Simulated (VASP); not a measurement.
A run of VASP 6.6.1 is set up as follows.

The input INCAR:

```
SYSTEM = Sr3Ga
ALGO = Fast
EDIFF = 1E-7
ENCUT = 520
GGA = PE
ISIF = 2
ISMEAR = 0
LASPH = .TRUE.
LCHARG = .FALSE.
LREAL = .FALSE.
LWAVE = .FALSE.
NBANDS = 30
NELM = 100
PREC = Accurate
SIGMA = 0.1
```

The input KPOINTS:

```
k-points
0
G
  12 12 4
  0 0 0
```

The input POSCAR:

```
Sr3Ga
1.0
    3.7974247407      0.0000000000      0.0000000000
   -1.8987123704      3.2886662944      0.0000000000
    0.0000000000      0.0000000000     11.7054973812
Sr Ga
3 1
Direct
    0.6666666700      0.3333333300      0.0000000000
    0.0000000000      0.0000000000      0.7424660000
    0.0000000000      0.0000000000      0.2575340000
    0.6666666700      0.3333333300      0.5000000000
```

Potentials or basis: VASP PAW PBE potentials, release 64 (Sr_sv, Ga_d).

Command:

```console
$ cat potpaw_PBE.64/Sr_sv/POTCAR potpaw_PBE.64/Ga_d/POTCAR > POTCAR
$ mpirun -np 1 vasp_std > vasp.out
```

(1) Estimate the band gap on the k mesh.

(2) Estimate the largest force.

(3) Predict the pressure.

Answers

(1) none (metal or under the smearing width).

(2) 1.314 eV/Å.

(3) 3.6 GPa.

Caveat: forces of over 1 eV/Å show positions far from the minimum, so gaps and moduli don't describe the material at rest.

The PBE single point behind this (4 atoms in its input) took 7.2 min on one MPI rank of Intel Xeon 6975P-C (Granite Rapids). The host was shared with other jobs, which can slow a run.
